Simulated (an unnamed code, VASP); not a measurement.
# SbAs in two plane-wave programs

Wanted: the spread between two codes on one cell, functional and k mesh. The cell is taken from a series of VASP runs on this material, whose earlier steps may have relaxed, scaled or displaced it; both programs get it as it stands.

Calculated with the unnamed code; plane waves, with VASP 6.6.1 beside it; relaxation of cell and atoms at PBEsol, spin-orbit coupling.

## 1. The structure

It takes space group R3m (No. 160, trigonal). The conventional cell has a = 4.055 Å, b = 4.055 Å, c = 10.629 Å, α = 90.00°, β = 90.00°, γ = 120.00°. Nearest to Sb lie 6 As at 2.73 to 3.17 Å. Nearest to As lie 6 Sb at 2.73 to 3.17 Å. Farther neighbours are not listed.

As a file:

```xyz
2
Lattice="2.0274 1.1705 3.5430 -2.0274 1.1705 3.5430 0.0000 -2.3410 3.5430" Properties=species:S:1:pos:R:3 pbc="T T T"
Sb    0.0000    0.0000    8.1544
As    0.0000    0.0000    2.4745
```

## 2. VASP: relaxation of cell and atoms, PBEsol, spin-orbit coupling

The relaxed volume is the usual yardstick between codes: its relative difference is about their pressure difference at one cell divided by the bulk modulus.

Lines of VASP's logs that name or quote its potential files are left out.

INCAR

```
SYSTEM = SbAs
PREC = Accurate
ENCUT = 450
EDIFF = 1E-06
NELM = 100
ISMEAR = 0
SIGMA = 0.03
LREAL = .FALSE.
ALGO = Normal
GGA = PS
LNONCOLLINEAR = .TRUE.
MAGMOM = 0 0 0 0 0 0
NBANDS = 22
GGA_COMPAT = .FALSE.
LASPH = .TRUE.
LSORBIT = .TRUE.
LORBIT = 11
LWAVE = .FALSE.
LCHARG = .FALSE.
KPAR = 2
IBRION = 2
NSW = 50
ISIF = 3
EDIFFG = -0.01
```

POSCAR

```
SbAs
1.0
    2.0273604935      1.1704971267      3.5429657089
   -2.0273604935      1.1704971267      3.5429657089
    0.0000000000     -2.3409942533      3.5429657089
Sb As
1 1
Direct
    0.7671886796      0.7671886796      0.7671886796
    0.2328133204      0.2328133204      0.2328133204
```

KPOINTS

```
Automatic mesh
0
Gamma
6 6 6
0 0 0
```

PAW data sets: Sb and As (PBE family, release 64).

Command:

```console
$ mpirun -np 2 vasp_ncl
```

Numbers of over 12 decimals in the logs are rounded to 6 here.

The log of the run:

```text
[banner, memory and clock lines left out]
running    2 mpi-ranks, on    1 nodes
 distrk:  each k-point on    1 cores,    2 groups
 distr:  one band on    1 cores,    1 groups

 POSCAR found type information on POSCAR SbAs
 POSCAR found :  2 types and       2 ions
|                                                                             |
|               ----> ADVICE to this user running VASP <----                  |
|                                                                             |
|     You enforced a specific xc type in the INCAR file but a different       |
|     [... a line on the potential file left out ...]
|     I HOPE YOU KNOW WHAT YOU ARE DOING!                                     |
|                                                                             |

 LDA part: xc-table for (Slater+PW92), standard interpolation
 POSCAR, INCAR and KPOINTS ok, starting setup
 FFT: planning ... GRIDC
 FFT: planning ... GRID_SOFT
 FFT: planning ... GRID
 WAVECAR not read
 entering main loop
       N       E                     dE             d eps       ncg     rms          rms(c)
DAV:   1     0.335076590151E+02    0.33508E+02   -0.32774E+03  2464   0.659E+02
DAV:   2    -0.731887104068E+01   -0.40827E+02   -0.38879E+02  3254   0.123E+02
DAV:   3    -0.984312310072E+01   -0.25243E+01   -0.24982E+01  3032   0.320E+01
DAV:   4    -0.986615688576E+01   -0.23034E-01   -0.23024E-01  2794   0.356E+00
DAV:   5    -0.986638361815E+01   -0.22673E-03   -0.22673E-03  2860   0.388E-01    0.336E+00
DAV:   6    -0.980554598214E+01    0.60838E-01   -0.89152E-02  2716   0.156E+00    0.206E+00
DAV:   7    -0.979994932001E+01    0.55967E-02   -0.25963E-02  2812   0.860E-01    0.924E-01
DAV:   8    -0.979858313276E+01    0.13662E-02   -0.92309E-04  2734   0.201E-01    0.427E-01
DAV:   9    -0.979839001898E+01    0.19311E-03   -0.51820E-04  2722   0.130E-01    0.425E-02
DAV:  10    -0.979839173137E+01   -0.17124E-05   -0.73623E-05  2670   0.553E-02    0.250E-02
DAV:  11    -0.979839204993E+01   -0.31856E-06   -0.88072E-06  2866   0.206E-02
   1 F= -.97983920E+01 E0= -.97981579E+01  d E =-.979839E+01  mag=     0.0000     0.0000    -0.0000
 curvature:   0.00 expect dE= 0.000E+00 dE for cont linesearch  0.000E+00
 trial: gam= 0.00000 g(F)=  0.840E-06 g(S)=  0.100E-04 ort = 0.000E+00 (trialstep = 0.100E+01)
 search vector abs. value=  0.108E-04
 reached required accuracy - stopping structural energy minimisation
```

From OUTCAR (step 2):

```text
ion  position               nearest neighbor table
   1  0.767  0.767  0.767-   2 2.73   2 2.73   2 2.73   2 3.17   2 3.17   2 3.17
   2  0.233  0.233  0.233-   1 2.73   1 2.73   1 2.73   1 3.17   1 3.17   1 3.17

  LATTYP: Found a trigonal (rhomboedric) cell.
 ALAT       =     4.2465115223
 COS(alpha) =     0.5441443514

 Subroutine GETGRP returns: Found  6 space group operations
 (whereof  6 operations were pure point group operations)

The static configuration has the point symmetry C_3v.

 Found     56 irreducible k-points:

   k-points           NKPTS =     56   k-points in BZ     NKDIM =     56   number of bands    NBANDS=     22

   dimension x,y,z NGX =    30 NGY =   30 NGZ =   30
   dimension x,y,z NGXF=    60 NGYF=   60 NGZF=   60

   ENCUT  =  450.0 eV  33.07 Ry    5.75 a.u.   7.35  7.35  7.35*2*pi/ulx,y,z

   NELECT =      10.0000    total number of electrons

 k-points in reciprocal lattice and weights: Automatic mesh
   0.00000000  0.00000000  0.00000000       0.005
   0.16666667  0.00000000  0.00000000       0.014
  -0.16666667 -0.00000000 -0.00000000       0.014
   0.33333333  0.00000000  0.00000000       0.014
  -0.33333333 -0.00000000 -0.00000000       0.014
   0.50000000  0.00000000  0.00000000       0.014
   0.16666667  0.16666667  0.00000000       0.014
  -0.16666667 -0.16666667 -0.00000000       0.014
   0.33333333  0.16666667  0.00000000       0.028
[...]
-0.33333333  0.50000000  0.33333333       0.028
   0.50000000  0.50000000  0.50000000       0.005

 average (electrostatic) potential at core
       1 -86.3277       2 -48.2514

 E-fermi :   6.6159

 k-point     1 :       0.0000    0.0000    0.0000
  band No.  band energies     occupation
    ...
      6       4.2188      1.00000
      7       4.6952      1.00000
      8       4.6952      1.00000
      9       4.8508      1.00000
     10       4.8508      1.00000
     11       8.7922      0.00000
     12       8.7922      0.00000
     13       9.5809      0.00000
     14       9.5809      0.00000
     15       9.9100      0.00000
    ...

 k-point     2 :       0.1667    0.0000    0.0000
  band No.  band energies     occupation
    ...
      6       4.2990      1.00000
      7       4.6632      1.00000
      8       4.6773      1.00000
      9       5.1255      1.00000
     10       5.1958      1.00000
     11       8.4172      0.00000
     12       8.4303      0.00000
     13       8.8670      0.00000
     14       9.0032      0.00000
     15       9.1117      0.00000
    ...

 k-point     3 :      -0.1667   -0.0000   -0.0000
  band No.  band energies     occupation
    ...
      6       4.2990      1.00000
      7       4.6632      1.00000
      8       4.6773      1.00000
      9       5.1255      1.00000
     10       5.1958      1.00000
     11       8.4172      0.00000
     12       8.4303      0.00000
     13       8.8670      0.00000
     14       9.0032      0.00000
     15       9.1117      0.00000
    ...

  Total        0.0067305      0.0067305     -0.0180079      0.0000000     -0.0000000      0.0000000
  in kB        0.2137674      0.2137674     -0.5719446      0.0000000     -0.0000000      0.0000000
  external PRESSURE =      -0.0481366 kB  Pullay stress =       0.0000000 kB

  energy-cutoff  :      450.00
  volume of cell :       50.45
      direct lattice vectors                 reciprocal lattice vectors
     2.027360493  1.170497127  3.542965709     0.246626094  0.142389642  0.094083138
    -2.027360493  1.170497127  3.542965709    -0.246626094  0.142389642  0.094083138
     0.000000000 -2.340994253  3.542965709     0.000000000 -0.284779284  0.094083138

 POSITION                                       TOTAL-FORCE (eV/Angst)
 -----------------------------------------------------------------------------------
      0.00000      0.00000      8.15437         0.000000      0.000000      0.002950
      0.00000      0.00000      2.47455         0.000000     -0.000000     -0.002950
 -----------------------------------------------------------------------------------
    total drift:                               -0.000000     -0.000000      0.000442

  FREE ENERGIE OF THE ION-ELECTRON SYSTEM (eV)
  ---------------------------------------------------
  free  energy   TOTEN  =        -9.7983920499 eV

  energy  without entropy=       -9.7979238222  energy(sigma->0) =       -9.79815794

 reached required accuracy - stopping structural energy minimisation

 Spin-Orbit-Coupling matrix elements
 Ion:    1  E_soc:     -0.1244152
 Ion:    2  E_soc:     -0.0273749

 total charge
# of ion       s       p       d       tot
------------------------------------------
    1        1.226   1.103   0.046   2.375
    2        1.298   1.378   0.038   2.713
--------------------------------------------------
tot          2.524   2.481   0.083   5.088

 magnetization (x)
# of ion       s       p       d       tot
------------------------------------------
    1        0.000   0.000   0.000   0.000
    2        0.000   0.000   0.000   0.000
--------------------------------------------------
tot          0.000   0.000   0.000   0.000

 magnetization (y)
# of ion       s       p       d       tot
------------------------------------------
    1        0.000   0.000   0.000   0.000
    2        0.000   0.000   0.000   0.000
--------------------------------------------------
tot          0.000   0.000   0.000   0.000

 magnetization (z)
# of ion       s       p       d       tot
------------------------------------------
    1        0.000   0.000   0.000   0.000
    2        0.000   0.000   0.000   0.000
--------------------------------------------------
tot          0.000   0.000   0.000   0.000

[... 3 further parts left out ...]
```

CONTCAR:

```
SbAs
   1.00000000000000
     2.0273604934999998    1.1704971266999999    3.5429657089000002
    -2.0273604934999998    1.1704971266999999    3.5429657089000002
     0.0000000000000000   -2.3409942532999999    3.5429657089000002
  Sb              As
     1     1
Direct
     0.7671886795999967    0.7671886795999967    0.7671886795999967
     0.2328133203999982    0.2328133203999982    0.2328133203999982
```

[end of part 1 of 2]

[Lines on the potential files, build, host, timing and source positions are cut from VASP's logs without a mark.]

[Logs are printed without paths, hosts, clocks, repeated set-up lines and the standing remarks that a program may print on its own settings, such as how far it seeks lower states.]

[Hosts, paths, dates, database ids (printed as entryN), source tags and the programs' standing remarks are cut or masked in the printed files.]
